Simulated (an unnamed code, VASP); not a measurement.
**HfS2 in two plane-wave programs**

Aim: how closely do two programs agree when they are given the same cell, functional and k mesh? The cell comes out of the VASP series on this material, whose earlier steps may have relaxed, scaled or displaced it; both programs get it as it stands.

Method: plane waves, with VASP 6.6.1 beside it; zone-centre phonons at PBE, in the unnamed code.

## Step 1: The starting structure

Symmetry: P-3m1, No. 164, trigonal system. Conventional cell: a = 3.647 Å, b = 3.647 Å, c = 6.614 Å, α = 90.00°, β = 90.00°, γ = 120.00°. Nearest to Hf lie 6 S at 2.55 Å. Nearest to S lie 3 Hf at 2.55 Å. Farther neighbours and most contacts between anions are not listed.

As a file:

```xyz
3
Lattice="3.6470 0.0000 0.0000 -1.8235 3.1584 0.0000 0.0000 0.0000 6.6137" Properties=species:S:1:pos:R:3 pbc="T T T"
Hf    0.0000    0.0000    0.0000
S     1.8235    1.0528    5.1715
S     0.0000    2.1056    1.4422
```

## Step 2: VASP: zone-centre phonons, PBE

Second derivatives magnify differences that forces hide, and they need a tight electronic threshold.

Lines of VASP's logs that name or quote its potential files are left out.

The input, INCAR:

```
SYSTEM = HfS2
PREC = Accurate
ENCUT = 400
EDIFF = 1E-08
NELM = 100
ISMEAR = 0
SIGMA = 0.05
LREAL = .FALSE.
ALGO = Normal
GGA = PE
NBANDS = 17
LORBIT = 11
LWAVE = .FALSE.
LCHARG = .FALSE.
KPAR = 2
IBRION = 8
LEPSILON = .TRUE.
ISIF = 2
```

The input, POSCAR:

```
HfS2
1.0
    3.6470469358      0.0000000000      0.0000000000
   -1.8235234679      3.1584352952      0.0000000000
    0.0000000000      0.0000000000      6.6137491155
Hf S
1 2
Direct
    0.0000000000      0.0000000000      0.0000000000
    0.6666666700      0.3333333300      0.7819322639
    0.3333333300      0.6666666700      0.2180677361
```

The input, KPOINTS:

```
Automatic mesh
0
Gamma
6 6 3
0 0 0
```

Potentials, in the order of the species: Hf_pv and S (PBE family, release 64).

On the command line:

```console
$ mpirun -np 2 vasp_std
```

Numbers of over 12 decimals in the logs are rounded to 6 here.

Log:

```text
[banner, memory and clock lines left out]
running    2 mpi-ranks, on    1 nodes
 distrk:  each k-point on    1 cores,    2 groups
 distr:  one band on    1 cores,    1 groups

 POSCAR found type information on POSCAR HfS
 POSCAR found :  2 types and       3 ions
 LDA part: xc-table for (Slater+PW92), standard interpolation
 POSCAR, INCAR and KPOINTS ok, starting setup
 FFT: planning ... GRIDC
 FFT: planning ... GRID_SOFT
 FFT: planning ... GRID
 WAVECAR not read
 entering main loop
       N       E                     dE             d eps       ncg     rms          rms(c)
DAV:   1     0.826840525636E+02    0.82684E+02   -0.94914E+03   594   0.915E+02
DAV:   2    -0.196405905895E+02   -0.10232E+03   -0.99265E+02   785   0.217E+02
DAV:   3    -0.247296285257E+02   -0.50890E+01   -0.50759E+01   767   0.437E+01
DAV:   4    -0.247999551049E+02   -0.70327E-01   -0.70263E-01   851   0.595E+00
DAV:   5    -0.248016459728E+02   -0.16909E-02   -0.16902E-02   800   0.841E-01    0.483E+01
DAV:   6    -0.230188196740E+02    0.17828E+01   -0.48836E+00   679   0.107E+01    0.363E+01
DAV:   7    -0.229857561181E+02    0.33064E-01   -0.17787E+00   745   0.766E+00    0.345E+00
DAV:   8    -0.229195114437E+02    0.66245E-01   -0.30993E-01   664   0.312E+00    0.179E+00
DAV:   9    -0.229168043144E+02    0.27071E-02   -0.28291E-02   803   0.103E+00    0.809E-01
DAV:  10    -0.229169595333E+02   -0.15522E-03   -0.32873E-03   724   0.301E-01    0.321E-01
DAV:  11    -0.229170426877E+02   -0.83154E-04   -0.14038E-04   777   0.831E-02    0.148E-01
DAV:  12    -0.229170515275E+02   -0.88399E-05   -0.34968E-05   711   0.331E-02    0.349E-02
DAV:  13    -0.229170562109E+02   -0.46834E-05   -0.10283E-05   677   0.183E-02    0.134E-02
DAV:  14    -0.229170567166E+02   -0.50562E-06   -0.11054E-06   784   0.691E-03    0.581E-03
DAV:  15    -0.229170567863E+02   -0.69765E-07   -0.10357E-07   771   0.191E-03    0.190E-03
DAV:  16    -0.229170568155E+02   -0.29122E-07   -0.43017E-08   671   0.120E-03    0.208E-03
DAV:  17    -0.229170568067E+02    0.87430E-08   -0.16194E-09   585   0.217E-04
   1 F= -.22917057E+02 E0= -.22917057E+02  d E =-.128567E-21
 Linear response reoptimize wavefunctions to high precision
DAV:   1    -0.229170568097E+02   -0.30236E-08   -0.88698E-10   513   0.179E-04
DAV:   2    -0.229170568098E+02   -0.53660E-10   -0.87869E-11   399   0.727E-05
 Linear response G [H, r] |phi>, progress :
  Direction:   1
       N       E                     dE             d eps       ncg     rms
RMM:   1    -0.767611433565E+02   -0.76761E+02    0.12233E+03   740   0.218E+02
RMM:   2    -0.887677247587E+02   -0.12007E+02   -0.62533E+01  1158   0.372E+01
RMM:   3    -0.891589424567E+02   -0.39122E+00   -0.43416E+00  1189   0.964E+00
RMM:   4    -0.891313846666E+02    0.27558E-01   -0.29884E-01  1251   0.263E+00
RMM:   5    -0.891301521784E+02    0.12325E-02   -0.42181E-02  1320   0.758E-01
RMM:   6    -0.891302747305E+02   -0.12255E-03   -0.37757E-03  1282   0.222E-01
RMM:   7    -0.891302238754E+02    0.50855E-04   -0.50981E-04  1309   0.692E-02
RMM:   8    -0.891302210253E+02    0.28501E-05   -0.47465E-03  1324   0.230E-02
RMM:   9    -0.891302040893E+02    0.16936E-04   -0.97764E-04  1291   0.913E-03
RMM:  10    -0.891301991658E+02    0.49234E-05   -0.16212E-05  1222   0.538E-03
RMM:  11    -0.891301994077E+02   -0.24193E-06   -0.32916E-04  1202   0.419E-03
RMM:  12    -0.891301994441E+02   -0.36312E-07   -0.23462E-04  1154   0.388E-03
RMM:  13    -0.891301993769E+02    0.67158E-07   -0.22220E-04  1105   0.378E-03
RMM:  14    -0.891301994315E+02   -0.54605E-07   -0.28016E-04  1052   0.374E-03
RMM:  15    -0.891301994987E+02   -0.67204E-07   -0.18385E-04  1015   0.374E-03
 Linear response G [H, r] |phi>, progress :
  Direction:   2
       N       E                     dE             d eps       ncg     rms
RMM:   1    -0.780410562538E+02   -0.78041E+02    0.11747E+03   736   0.216E+02
RMM:   2    -0.908559047847E+02   -0.12815E+02   -0.61345E+01  1154   0.367E+01
RMM:   3    -0.911375687047E+02   -0.28166E+00   -0.46600E+00  1202   0.100E+01
RMM:   4    -0.911315008477E+02    0.60679E-02   -0.29906E-01  1233   0.266E+00
RMM:   5    -0.911318334518E+02   -0.33260E-03   -0.42291E-02  1326   0.765E-01
RMM:   6    -0.911320374809E+02   -0.20403E-03   -0.36194E-03  1288   0.203E-01
RMM:   7    -0.911317358072E+02    0.30167E-03   -0.28469E-02  1332   0.580E-02
RMM:   8    -0.911318781747E+02   -0.14237E-03   -0.54378E-03  1297   0.189E-02
RMM:   9    -0.911318998088E+02   -0.21634E-04   -0.33814E-03  1309   0.900E-03
RMM:  10    -0.911318874627E+02    0.12346E-04   -0.20731E-03  1238   0.601E-03
RMM:  11    -0.911318837121E+02    0.37506E-05   -0.14288E-03  1182   0.511E-03
RMM:  12    -0.911318801137E+02    0.35984E-05   -0.13033E-03  1131   0.487E-03
RMM:  13    -0.911318810264E+02   -0.91273E-06   -0.13005E-03  1087   0.480E-03
RMM:  14    -0.911318810378E+02   -0.11408E-07   -0.13183E-03  1047   0.478E-03
 Linear response G [H, r] |phi>, progress :
[...]
RMM:   2    -0.109515129623E+01   -0.64707E-01   -0.25749E-02  1010   0.886E-01    0.342E+00
RMM:   3    -0.590168789903E+00    0.50498E+00   -0.84663E-01   968   0.310E+00    0.916E-01
RMM:   4    -0.570399898029E+00    0.19769E-01   -0.77442E-02  1072   0.106E+00    0.629E-01
[...]
RMM:   1    -0.257036592358E+00   -0.25704E+00    0.36121E+00   687   0.116E+01
RMM:   2    -0.260043260873E+00   -0.30067E-02   -0.37295E-02   901   0.128E+00    0.428E-01
RMM:   3    -0.258813624580E+00    0.12296E-02   -0.21537E-03  1131   0.238E-01    0.213E-01
RMM:   4    -0.258159023053E+00    0.65460E-03   -0.22068E-04  1155   0.826E-02    0.142E-01
RMM:   5    -0.257564512839E+00    0.59451E-03   -0.22981E-04  1144   0.837E-02    0.208E-02
RMM:   6    -0.257585099543E+00   -0.20587E-04   -0.40825E-05  1200   0.214E-02    0.166E-02
RMM:   7    -0.257643283061E+00   -0.58184E-04   -0.12997E-05  1142   0.130E-02    0.954E-03
RMM:   8    -0.257625961914E+00    0.17321E-04   -0.20385E-06  1174   0.565E-03    0.437E-03
RMM:   9    -0.257626316776E+00   -0.35486E-06    0.15358E-06  1275   0.217E-03    0.184E-03
RMM:  10    -0.257628725869E+00   -0.24091E-05   -0.10774E-06  1201   0.109E-03    0.519E-04
RMM:  11    -0.257629078169E+00   -0.35230E-06   -0.31692E-06  1265   0.469E-04    0.292E-04
RMM:  12    -0.257628604419E+00    0.47375E-06   -0.12682E-06  1333   0.236E-04    0.320E-05
RMM:  13    -0.257628736440E+00   -0.13202E-06   -0.63136E-07  1293   0.138E-04    0.404E-05
RMM:  14    -0.257628698107E+00    0.38333E-07   -0.11641E-07  1389   0.926E-05    0.628E-06
RMM:  15    -0.257628706668E+00   -0.85615E-08   -0.18255E-07  1313   0.736E-05    0.971E-06
RMM:  16    -0.257628696755E+00    0.99136E-08   -0.36005E-08  1349   0.633E-05    0.656E-06
 first order change of Fermi-energy  -0.35265E-04
 force on displaced ion       1 direction 3 :   0.000   0.000 -15.913
 Born effective charge ion    1 direction 3 :  -0.000   0.000   1.445
 Linear response progress:
  Degree of freedom:   3/  4
       N       E                     dE             d eps       ncg     rms          rms(c)
RMM:   1    -0.103739634261E+00   -0.10374E+00    0.27195E-02  4727   0.193E+00
RMM:   2    -0.104582559738E+00   -0.84293E-03   -0.26288E-03  3190   0.315E-01    0.462E-01
RMM:   3    -0.105044110562E+00   -0.46155E-03   -0.40845E-04  3281   0.104E-01    0.275E-01
RMM:   4    -0.105842535122E+00   -0.79842E-03   -0.35984E-04  3218   0.945E-02    0.268E-02
RMM:   5    -0.105655204754E+00    0.18733E-03   -0.24348E-05  3334   0.261E-02    0.154E-02
RMM:   6    -0.105646954799E+00    0.82500E-05   -0.18530E-06  3557   0.724E-03    0.748E-03
RMM:   7    -0.105685697182E+00   -0.38742E-04   -0.96891E-07  3253   0.427E-03    0.200E-03
RMM:   8    -0.105671281061E+00    0.14416E-04    0.65289E-08  3098   0.171E-03    0.862E-04
RMM:   9    -0.105672800616E+00   -0.15196E-05   -0.76849E-08  3666   0.539E-04    0.123E-04
RMM:  10    -0.105673153775E+00   -0.35316E-06    0.44666E-07  3529   0.207E-04    0.580E-05
RMM:  11    -0.105673084472E+00    0.69303E-07    0.53993E-07  3845   0.126E-04    0.308E-05
RMM:  12    -0.105673103114E+00   -0.18642E-07    0.55825E-07  3590   0.936E-05    0.404E-05
RMM:  13    -0.105673142790E+00   -0.39676E-07    0.65700E-07  3922   0.830E-05    0.670E-06
RMM:  14    -0.105673142011E+00    0.77951E-09    0.66368E-07  3882   0.804E-05    0.185E-05
RMM:  15    -0.105673139600E+00    0.24111E-08    0.64485E-07  3777   0.793E-05    0.298E-06
RMM:  16    -0.105673141030E+00   -0.14307E-08    0.63638E-07  3411   0.790E-05    0.290E-06
RMM:  17    -0.105673140733E+00    0.29674E-09    0.63963E-07  3368   0.790E-05    0.149E-06
RMM:  18    -0.105673140899E+00   -0.16504E-09    0.63982E-07  3375   0.790E-05    0.537E-07
RMM:  19    -0.105673140806E+00    0.92214E-10    0.64033E-07  3385   0.790E-05    0.336E-07
RMM:  20    -0.105673140747E+00    0.59034E-10    0.64011E-07  3414   0.790E-05    0.252E-07
RMM:  21    -0.105673140736E+00    0.11557E-10    0.64010E-07  3423   0.790E-05    0.246E-07
RMM:  22    -0.105673140808E+00   -0.72279E-10    0.64014E-07  3461   0.790E-05    0.127E-07
RMM:  23    -0.105673140414E+00    0.39379E-09    0.64014E-07  3467   0.790E-05    0.109E-07
RMM:  24    -0.105673140840E+00   -0.42577E-09    0.64050E-07  3489   0.790E-05    0.964E-08
 first order change of Fermi-energy   0.14621E-04
 force on displaced ion       2 direction 1 :  -4.549  -0.001   0.000
 Born effective charge ion    2 direction 1 :  -3.800   0.000   0.000
 Linear response progress:
  Degree of freedom:   4/  4
       N       E                     dE             d eps       ncg     rms          rms(c)
RMM:   1    -0.128107905317E+00   -0.12811E+00    0.19987E-02  1411   0.189E+00
RMM:   2    -0.126792966595E+00    0.13149E-02   -0.23711E-03   960   0.297E-01    0.554E-01
RMM:   3    -0.126949086098E+00   -0.15612E-03   -0.64719E-04   958   0.943E-02    0.299E-01
RMM:   4    -0.127216132672E+00   -0.26705E-03   -0.22139E-04  1013   0.497E-02    0.654E-02
RMM:   5    -0.127203816622E+00    0.12316E-04   -0.57301E-06  1026   0.176E-02    0.140E-02
RMM:   6    -0.127177008925E+00    0.26808E-04   -0.63840E-06  1001   0.558E-03    0.693E-03
RMM:   7    -0.127172607179E+00    0.44017E-05   -0.27267E-06  1051   0.249E-03    0.170E-03
RMM:   8    -0.127181604447E+00   -0.89973E-05   -0.52393E-07  1044   0.111E-03    0.443E-04
RMM:   9    -0.127181195999E+00    0.40845E-06    0.15760E-07  1056   0.340E-04    0.276E-04
RMM:  10    -0.127180397597E+00    0.79840E-06   -0.42101E-07  1022   0.241E-04    0.143E-04
RMM:  11    -0.127180558618E+00   -0.16102E-06   -0.37131E-07  1074   0.117E-04    0.702E-05
RMM:  12    -0.127180676945E+00   -0.11833E-06   -0.50234E-07  1096   0.872E-05    0.227E-05
RMM:  13    -0.127180595888E+00    0.81057E-07   -0.47305E-07  1140   0.728E-05    0.137E-05
RMM:  14    -0.127180612862E+00   -0.16974E-07   -0.52803E-07  1128   0.676E-05    0.412E-06
RMM:  15    -0.127180611906E+00    0.95545E-09   -0.50604E-07  1053   0.658E-05    0.246E-06
RMM:  16    -0.127180610115E+00    0.17910E-08   -0.52030E-07   951   0.656E-05    0.981E-07
RMM:  17    -0.127180610293E+00   -0.17815E-09   -0.51954E-07   924   0.656E-05    0.449E-07
RMM:  18    -0.127180610642E+00   -0.34844E-09   -0.52430E-07   921   0.655E-05    0.279E-07
RMM:  19    -0.127180611056E+00   -0.41441E-09   -0.51039E-07   933   0.656E-05    0.272E-07
RMM:  20    -0.127180610687E+00    0.36944E-09   -0.48886E-07   939   0.656E-05    0.272E-07
RMM:  21    -0.127180610750E+00   -0.62727E-10   -0.48415E-07   940   0.656E-05    0.262E-07
 first order change of Fermi-energy   0.16227E+01
 force on displaced ion       2 direction 3 :   0.000  -0.000  -9.866
 Born effective charge ion    2 direction 3 :   0.000   0.000  -0.726
 Born effective charges drift removed
 Linear response finished
```

(Part 1 of 2 ends here.)

[Lines on the potential files, build, host, timing and source positions are cut from VASP's logs without a mark.]

[Logs are printed without paths, hosts, clocks, repeated set-up lines and the standing remarks that a program may print on its own settings, such as how far it seeks lower states.]

[Hosts, paths, dates, database ids (printed as entryN), source tags and the programs' standing remarks are cut or masked in the printed files.]
